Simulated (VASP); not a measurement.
# Which native defect does GePd form most easily?, part 2 of 3

Which native defect is cheapest in GePd, and how does that change with the growth condition? The start is a cell from a database of measured crystal structures.

VASP 6.6.1, plane waves and PAW; the level of theory is named at each step.

So far, formation energy of the neutral defect (eV): step 7 (this defect's formation energies, 31 atoms, defect vacancy …) 1.71.

## (8) Relaxing the defect, 31 atoms, defect Ge vacancy

This step: PBEsol; plane waves and PAW (Pd, Ge) (VASP 6.6.1).

System of this step: Ge15Pd16. The cell holds 31 atoms: 16 Pd and 15 Ge. Cell: a = 9.170 Å, b = 9.170 Å, c = 9.170 Å, α = 102.6°, β = 134.4°, γ = 94.8°. It derives from GePd. Nearest the centre at fractional (0.835, 0.617, 0.532): Pd15 at 2.48 Å, Pd7 at 2.53 Å, Pd5 at 2.53 Å, Pd9 at 2.60 Å, Pd11 at 2.60 Å, Pd2 at 2.64 Å, Ge23 at 2.95 Å, Ge21 at 2.95 Å.

The input, INCAR:

```
SYSTEM = Ge15Pd16
PREC = Normal
ENCUT = 300
EDIFF = 1E-05
NELM = 120
ISMEAR = 1
SIGMA = 0.2
LREAL = Auto
ALGO = Fast
GGA = PS
LORBIT = 11
LWAVE = .FALSE.
LCHARG = .TRUE.
KPAR = 4
NCORE = 2
IBRION = 2
NSW = 50
ISIF = 2
EDIFFG = -0.03
POTIM = 0.4
MAXMIX = 40
ISYM = 2
```

The input, POSCAR:

```
Ge15Pd16
1.0
   -5.7353034346      3.5540955069      6.2095534371
    5.7353034346     -3.5540955069      6.2095534371
    5.7353034346      3.5540955069     -6.2095534371
Pd Ge
16 15
Direct
    0.5302658300      0.4027106600      0.6224448300
    0.0302658300      0.9027106600      0.6224448300
    0.0302658300      0.4027106600      0.1224448300
    0.5302658300      0.9027106600      0.1224448300
    0.4697341700      0.5972893400      0.3775551700
    0.9697341700      0.0972893400      0.3775551700
    0.9697341700      0.5972893400      0.8775551700
    0.4697341700      0.0972893400      0.8775551700
    0.5302658300      0.4078209900      0.1275551700
    0.0302658300      0.9078209900      0.1275551700
    0.0302658300      0.4078209900      0.6275551700
    0.5302658300      0.9078209900      0.6275551700
    0.4697341700      0.5921790100      0.8724448300
    0.9697341700      0.0921790100      0.8724448300
    0.9697341700      0.5921790100      0.3724448300
    0.4697341700      0.0921790100      0.3724448300
    0.3348414800      0.1170934000      0.5322519200
    0.3348414800      0.6170934000      0.0322519200
    0.8348414800      0.1170934000      0.0322519200
    0.1651585200      0.3829066000      0.4677480800
    0.6651585200      0.8829066000      0.4677480800
    0.6651585200      0.3829066000      0.9677480800
    0.1651585200      0.8829066000      0.9677480800
    0.3348414800      0.3025895600      0.2177480800
    0.8348414800      0.8025895600      0.2177480800
    0.8348414800      0.3025895600      0.7177480800
    0.3348414800      0.8025895600      0.7177480800
    0.6651585200      0.6974104400      0.7822519200
    0.1651585200      0.1974104400      0.7822519200
    0.1651585200      0.6974104400      0.2822519200
    0.6651585200      0.1974104400      0.2822519200
```

The input, KPOINTS:

```
Automatic mesh
0
Gamma
4 4 4
0 0 0
```

The projector-augmented-wave data sets are Pd and Ge (PBE family, release 64).

Launch:

```sh
mpirun -np 8 vasp_std
```

Elapsed: 9 min, on 8 MPI ranks of Intel Xeon 6975P-C (Granite Rapids), shared host; peak memory 3 GiB.

Step by step:

| step | energy less that of the first step (eV) | largest force (eV/Å) |
| --- | --- | --- |
| 1 | 0.0000 | 0.7046 |
| 2 | -0.0897 | 0.4842 |
| 3 | -0.1433 | 0.1943 |
| 4 | -0.1442 | 0.1944 |
| 5 | -0.1616 | 0.1153 |
| 6 | -0.1680 | 0.1370 |
| 7 | -0.1751 | 0.0834 |
| 8 | -0.1804 | 0.1149 |
| 9 | -0.1805 | 0.1071 |
| 10 | -0.1805 | 0.1113 |
| 11 | -0.1836 | 0.0416 |
| 12 | -0.1839 | 0.0357 |
| 13 | -0.1839 | 0.0441 |
| 14 | -0.1839 | 0.0409 |
| 15 | -0.1846 | 0.0157 |

The atoms that moved most (Å):

| atom | dx | dy | dz | length |
| --- | --- | --- | --- | --- |
| Ge21 | -0.092 | 0.047 | -0.050 | 0.115 |
| Ge23 | -0.092 | -0.047 | -0.050 | 0.115 |
| Ge31 | 0.042 | 0.000 | 0.057 | 0.071 |
| Pd16 | -0.055 | 0.000 | -0.003 | 0.055 |
| Ge25 | 0.026 | 0.024 | -0.035 | 0.049 |
| Ge27 | 0.026 | -0.024 | -0.035 | 0.049 |
| Pd4 | 0.035 | 0.000 | 0.032 | 0.048 |
| Pd3 | -0.042 | 0.000 | -0.022 | 0.047 |

The relaxed structure:

```xyz
31
Lattice="-5.7353 3.5541 6.2096 5.7353 -3.5541 6.2096 5.7353 3.5541 -6.2096" Properties=species:S:1:pos:R:3 pbc="T T T"
Pd    2.8350    2.6656    1.9305
Pd    8.6126   -0.8885    1.9515
Pd    2.7968   -0.8885    1.9063
Pd    2.8736   -0.8885    8.1697
Pd    2.9286    0.9153    4.2762
Pd   -2.8499    4.4335    4.2994
Pd    2.9286    4.4159    4.2762
Pd    2.8854    4.4517   -1.9102
Pd    0.0538    0.8687    5.0332
Pd    5.7509   -2.6430    5.0252
Pd    5.7891    0.9084   -1.1764
Pd    5.7509    0.8660    5.0252
Pd    5.7381    2.6656    1.1781
Pd   -0.0384    6.2197    1.1865
Pd    0.0002    2.6656    7.3830
Pd   -0.0838    2.6656    1.1739
Ge    1.8045    2.6656   -0.4693
Ge    1.8305   -0.8885    5.6815
Ge   -3.9605    2.6656    5.7120
Ge    3.9528    0.8730    0.4950
Ge    3.8396    0.9357    6.6582
Ge    3.9528    4.4581    0.4950
Ge    9.5749    0.8414    0.4487
Ge    1.0535    0.9096    2.6408
Ge    1.0896    0.9124    8.7811
Ge    1.0535    4.4215    2.6408
Ge    6.8249    0.8646    2.5715
Ge    4.6810    2.6656    3.5999
Ge    4.6797    2.6656   -2.5761
Ge    4.6350   -0.8885    3.5741
Ge   -1.0219    2.6656    3.6605
```

Numbers from this step:

```yaml
electronic_cycles: 109
electrons: 220
free_energy_toten: -184.0118 eV
energy_at_zero_smearing: -184.0099 eV
fermi_energy: 7.695 eV
```

Valence density in the ac plane at fractional y = 0.617, through the centre, with atoms of Pd and Ge within 0.45 Å of it. It is the smooth field of the valence electrons, not physical close to the nuclei.

Ten even steps from '0' (0.0 e/Å³) to '9' (5.3 e/Å³), each cell a mean:
```
44210000000124431000000002
85200000001268520000000136
73100000002697310000000269
31000000014773100000001477
10000000023431000000002442
00000000011100000000001110
00000000000000000000000000
00000000000000000000000000
00000000000000000000000000
00000000000000000000000000
00000000000000000000000000
11110000000001221000000000
44310000000024531000000002
85200000001368620000000026
73100000002697310000000269
31000000014763100000001477
10000000023321000000001343
00000000011100000000001110
00000000000000000000000000
00000000000000000000000000
00000000000000000000000000
00000000000000000000000000
00000000000000000000000000
12110000000001111000000000
```
Columns run along a (9.2 Å), rows up along c (9.2 Å). Atoms in or near the plane, at fractional coordinates: Pd at (0.47, 0.38), Pd at (0.97, 0.88), Pd at (0.47, 0.88), Pd at (0.97, 0.38), Ge at (0.33, 0.03).

The run ended after 15 ionic steps, 0.185 eV below its first step, once the forces on the free atoms met EDIFFG = -0.03.

The 6 first neighbours (Pd) lie 2.56 Å from the site on average (2.48 to 2.64) in the perfect crystal and 2.56 Å on average after the relaxation (+0.0 %, spread from 2.46 to 2.68 Å).

## (9) Energies of this defect, 31 atoms, defect vacancy, element Ge

This step: point defect, PBEsol; plane waves and PAW (VASP 6.6.1).

Derived from the runs above.

This step gave:

* formation energy of the neutral defect: 1.577 eV

Formation energy:

| formation energy (eV) | largest move (Å) |
| --- | --- |
| 1.577 | 0.1148 |

The formation energy is the energy of the relaxed defect cell less that of the perfect cell, with each removed atom booked to its reference and each added atom taken from it.

References, in eV an atom: Ge -4.890 (crystal Fd-3m) and Pd -5.973 (crystal Fm-3m). They were run at the supercell's cutoff and functional, without U, and count both elements from their own phases.

The formation energy is 1.577 eV, and the largest move of an atom 0.11 Å.

## (10) The defect cell, 32 atoms, defect Pd on the Ge site

This step: PBEsol; plane waves and PAW (Pd, Ge) (VASP 6.6.1).

System of this step: Ge15Pd17. The cell holds 32 atoms: 17 Pd and 15 Ge. Its edges and angles: a = 9.170 Å, b = 9.170 Å, c = 9.170 Å, α = 102.6°, β = 134.4°, γ = 94.8°. It derives from GePd. Nearest the centre at fractional (0.835, 0.617, 0.532): Pd17 at 0.00 Å, Pd15 at 2.48 Å, Pd7 at 2.53 Å, Pd5 at 2.53 Å, Pd9 at 2.60 Å, Pd11 at 2.60 Å, Pd2 at 2.64 Å, Ge24 at 2.95 Å.

INCAR, as its differences from that of step 8:

```diff
@@ -1,2 +1,2 @@
-SYSTEM = Ge15Pd16
+SYSTEM = Ge15Pd17
 PREC = Normal
```

POSCAR, as its differences from that of step 8:

```diff
@@ -1,2 +1,2 @@
-Ge15Pd16
+Ge15Pd17
 1.0
@@ -6,3 +6,3 @@
 Pd Ge
-16 15
+17 15
 Direct
@@ -24,2 +24,3 @@
     0.4697341700      0.0921790100      0.3724448300
+    0.8348414800      0.6170934000      0.5322519200
     0.3348414800      0.1170934000      0.5322519200
```

KPOINTS is that of step 8.

Launch:

```sh
mpirun -np 8 vasp_std
```

Elapsed: 17 min, on 8 MPI ranks; peak memory 3.1 GiB; 2.3 h of CPU time.

Step by step:

| step | energy less that of the first step (eV) | largest force (eV/Å) |
| --- | --- | --- |
| 1 | 0.0000 | 1.8234 |
| 2 | -0.3902 | 0.9086 |
| 3 | -0.5595 | 0.5525 |
| 4 | -0.6422 | 0.3579 |
| 5 | -0.6732 | 0.4440 |
| 6 | -0.7181 | 0.2441 |
| 7 | -0.7314 | 0.2817 |
| 8 | -0.7549 | 0.1346 |
| 9 | -0.7577 | 0.1781 |
| 10 | -0.7677 | 0.1231 |
| 11 | -0.7701 | 0.1450 |
| 12 | -0.7774 | 0.0648 |
| 13 | -0.7784 | 0.0696 |
| 14 | -0.7820 | 0.0480 |
| 15 | -0.7824 | 0.0464 |
| 16 | -0.7836 | 0.0324 |
| 17 | -0.7836 | 0.0320 |
| 18 | -0.7841 | 0.0166 |

The atoms that moved most (Å):

| atom | dx | dy | dz | length |
| --- | --- | --- | --- | --- |
| Pd17 | 0.231 | 0.000 | 0.017 | 0.232 |
| Pd5 | 0.085 | -0.161 | -0.132 | 0.225 |
| Pd7 | 0.085 | 0.161 | -0.132 | 0.225 |
| Ge22 | -0.150 | 0.102 | -0.075 | 0.196 |
| Ge24 | -0.150 | -0.102 | -0.075 | 0.196 |
| Pd2 | 0.034 | 0.000 | 0.164 | 0.168 |
| Ge31 | 0.083 | 0.000 | -0.073 | 0.110 |
| Pd3 | -0.030 | 0.000 | -0.082 | 0.087 |

The relaxed structure:

```xyz
32
Lattice="-5.7353 3.5541 6.2096 5.7353 -3.5541 6.2096 5.7353 3.5541 -6.2096" Properties=species:S:1:pos:R:3 pbc="T T T"
Pd    2.8208    2.6656    1.9255
Pd    8.6079   -0.8885    2.0923
Pd    2.8087   -0.8885    1.8463
Pd    2.8746   -0.8885    8.1456
Pd    2.9820    0.7280    4.1489
Pd   -2.8532    4.4171    4.3200
Pd    2.9820    4.6032    4.1489
Pd    2.8821    4.4681   -1.8895
Pd    0.0325    0.8542    5.0436
Pd    5.7483   -2.6666    5.0499
Pd    5.7678    0.9228   -1.1660
Pd    5.7483    0.8896    5.0499
Pd    5.7290    2.6656    1.1963
Pd   -0.0585    6.2197    1.1956
Pd   -0.0610    2.6656    7.4143
Pd   -0.0941    2.6656    1.1838
Pd    2.0352    2.6656    5.7283
Ge    1.7788    2.6656   -0.4758
Ge    1.8145   -0.8885    5.7044
Ge   -3.9739    2.6656    5.7234
Ge    3.9325    0.8991    0.4945
Ge    3.7813    0.9902    6.6332
Ge    3.9325    4.4320    0.4945
Ge    9.5166    0.7869    0.4237
Ge    1.0386    0.9017    2.6320
Ge    1.0866    0.8947    8.8028
Ge    1.0386    4.4294    2.6320
Ge    6.8219    0.8824    2.5932
Ge    4.6138    2.6656    3.6308
Ge    4.7005    2.6656   -2.5588
Ge    4.7546   -0.8885    3.5309
Ge   -1.0244    2.6656    3.6585
```

The run ended after 18 ionic steps, 0.784 eV below its first step, once the forces on the free atoms met EDIFFG = -0.03.

The 6 first neighbours (Pd) lie 2.56 Å from the site on average (2.48 to 2.64) in the perfect crystal and 2.72 Å on average from the atom on it after the relaxation (+6.1 %, spread from 2.67 to 2.79 Å).

## (11) This defect's formation energies, 32 atoms, defect substitution, element Ge

This step: point defect, PBEsol; plane waves and PAW (VASP 6.6.1).

No new run; the numbers come from the runs before.

E_f is E(defect cell) less E(perfect cell), corrected for the atoms exchanged with their references.

References, in eV an atom: Ge -4.890 (crystal Fd-3m) and Pd -5.973 (crystal Fm-3m). They were run at the supercell's cutoff and functional, without U, and count both elements from their own phases.

The formation energy is 1.031 eV, and the largest move of an atom 0.23 Å.

## (12) Relaxing the defect, 32 atoms, defect Ge on the Pd site

This step: PBEsol; plane waves and PAW (Ge, Pd) (VASP 6.6.1).

System of this step: Ge17Pd15. The cell holds 32 atoms: 17 Ge and 15 Pd. Cell: a = 9.170 Å, b = 9.170 Å, c = 9.170 Å, α = 102.6°, β = 134.4°, γ = 94.8°. It derives from GePd. Nearest the centre at fractional (0.530, 0.403, 0.622): Ge1 at 0.00 Å, Ge14 at 2.48 Å, Ge8 at 2.53 Å, Ge6 at 2.53 Å, Ge12 at 2.60 Å, Ge10 at 2.60 Å, Ge3 at 2.64 Å, Pd23 at 2.95 Å.

INCAR, as its differences from that of step 10:

```diff
@@ -1,2 +1,2 @@
-SYSTEM = Ge15Pd17
+SYSTEM = Ge17Pd15
 PREC = Normal
```

The input, POSCAR:

```
Ge17Pd15
1.0
   -5.7353034346      3.5540955069      6.2095534371
    5.7353034346     -3.5540955069      6.2095534371
    5.7353034346      3.5540955069     -6.2095534371
Ge Pd
17 15
Direct
    0.5302658300      0.4027106600      0.6224448300
    0.8348414800      0.6170934000      0.5322519200
    0.3348414800      0.1170934000      0.5322519200
    0.3348414800      0.6170934000      0.0322519200
    0.8348414800      0.1170934000      0.0322519200
    0.1651585200      0.3829066000      0.4677480800
    0.6651585200      0.8829066000      0.4677480800
    0.6651585200      0.3829066000      0.9677480800
    0.1651585200      0.8829066000      0.9677480800
    0.3348414800      0.3025895600      0.2177480800
    0.8348414800      0.8025895600      0.2177480800
    0.8348414800      0.3025895600      0.7177480800
    0.3348414800      0.8025895600      0.7177480800
    0.6651585200      0.6974104400      0.7822519200
    0.1651585200      0.1974104400      0.7822519200
    0.1651585200      0.6974104400      0.2822519200
    0.6651585200      0.1974104400      0.2822519200
    0.0302658300      0.9027106600      0.6224448300
    0.0302658300      0.4027106600      0.1224448300
    0.5302658300      0.9027106600      0.1224448300
    0.4697341700      0.5972893400      0.3775551700
    0.9697341700      0.0972893400      0.3775551700
    0.9697341700      0.5972893400      0.8775551700
    0.4697341700      0.0972893400      0.8775551700
    0.5302658300      0.4078209900      0.1275551700
    0.0302658300      0.9078209900      0.1275551700
    0.0302658300      0.4078209900      0.6275551700
    0.5302658300      0.9078209900      0.6275551700
    0.4697341700      0.5921790100      0.8724448300
    0.9697341700      0.0921790100      0.8724448300
    0.9697341700      0.5921790100      0.3724448300
    0.4697341700      0.0921790100      0.3724448300
```

KPOINTS is that of step 10.

The projector-augmented-wave data sets are Ge and Pd (PBE family, release 64).

Launch:

```sh
mpirun -np 8 vasp_std
```

Elapsed: 7.5 min, on 8 MPI ranks; peak memory 3 GiB; 60 min of CPU time.

(Part 2 of 3 ends here.)

[Lines on the potential files, build, host, timing and source positions are cut from VASP's logs without a mark.]

[Logs are printed without paths, hosts, clocks, repeated set-up lines and the standing remarks that a program may print on its own settings, such as how far it seeks lower states.]

[Hosts, paths, dates, database ids (printed as entryN), source tags and the programs' standing remarks are cut or masked in the printed files.]

[In band tables of VASP the shares of atoms and orbitals are scaled to a sum of 1 inside the atoms' spheres.]

[Runs that stopped without an error message from VASP are left out.]
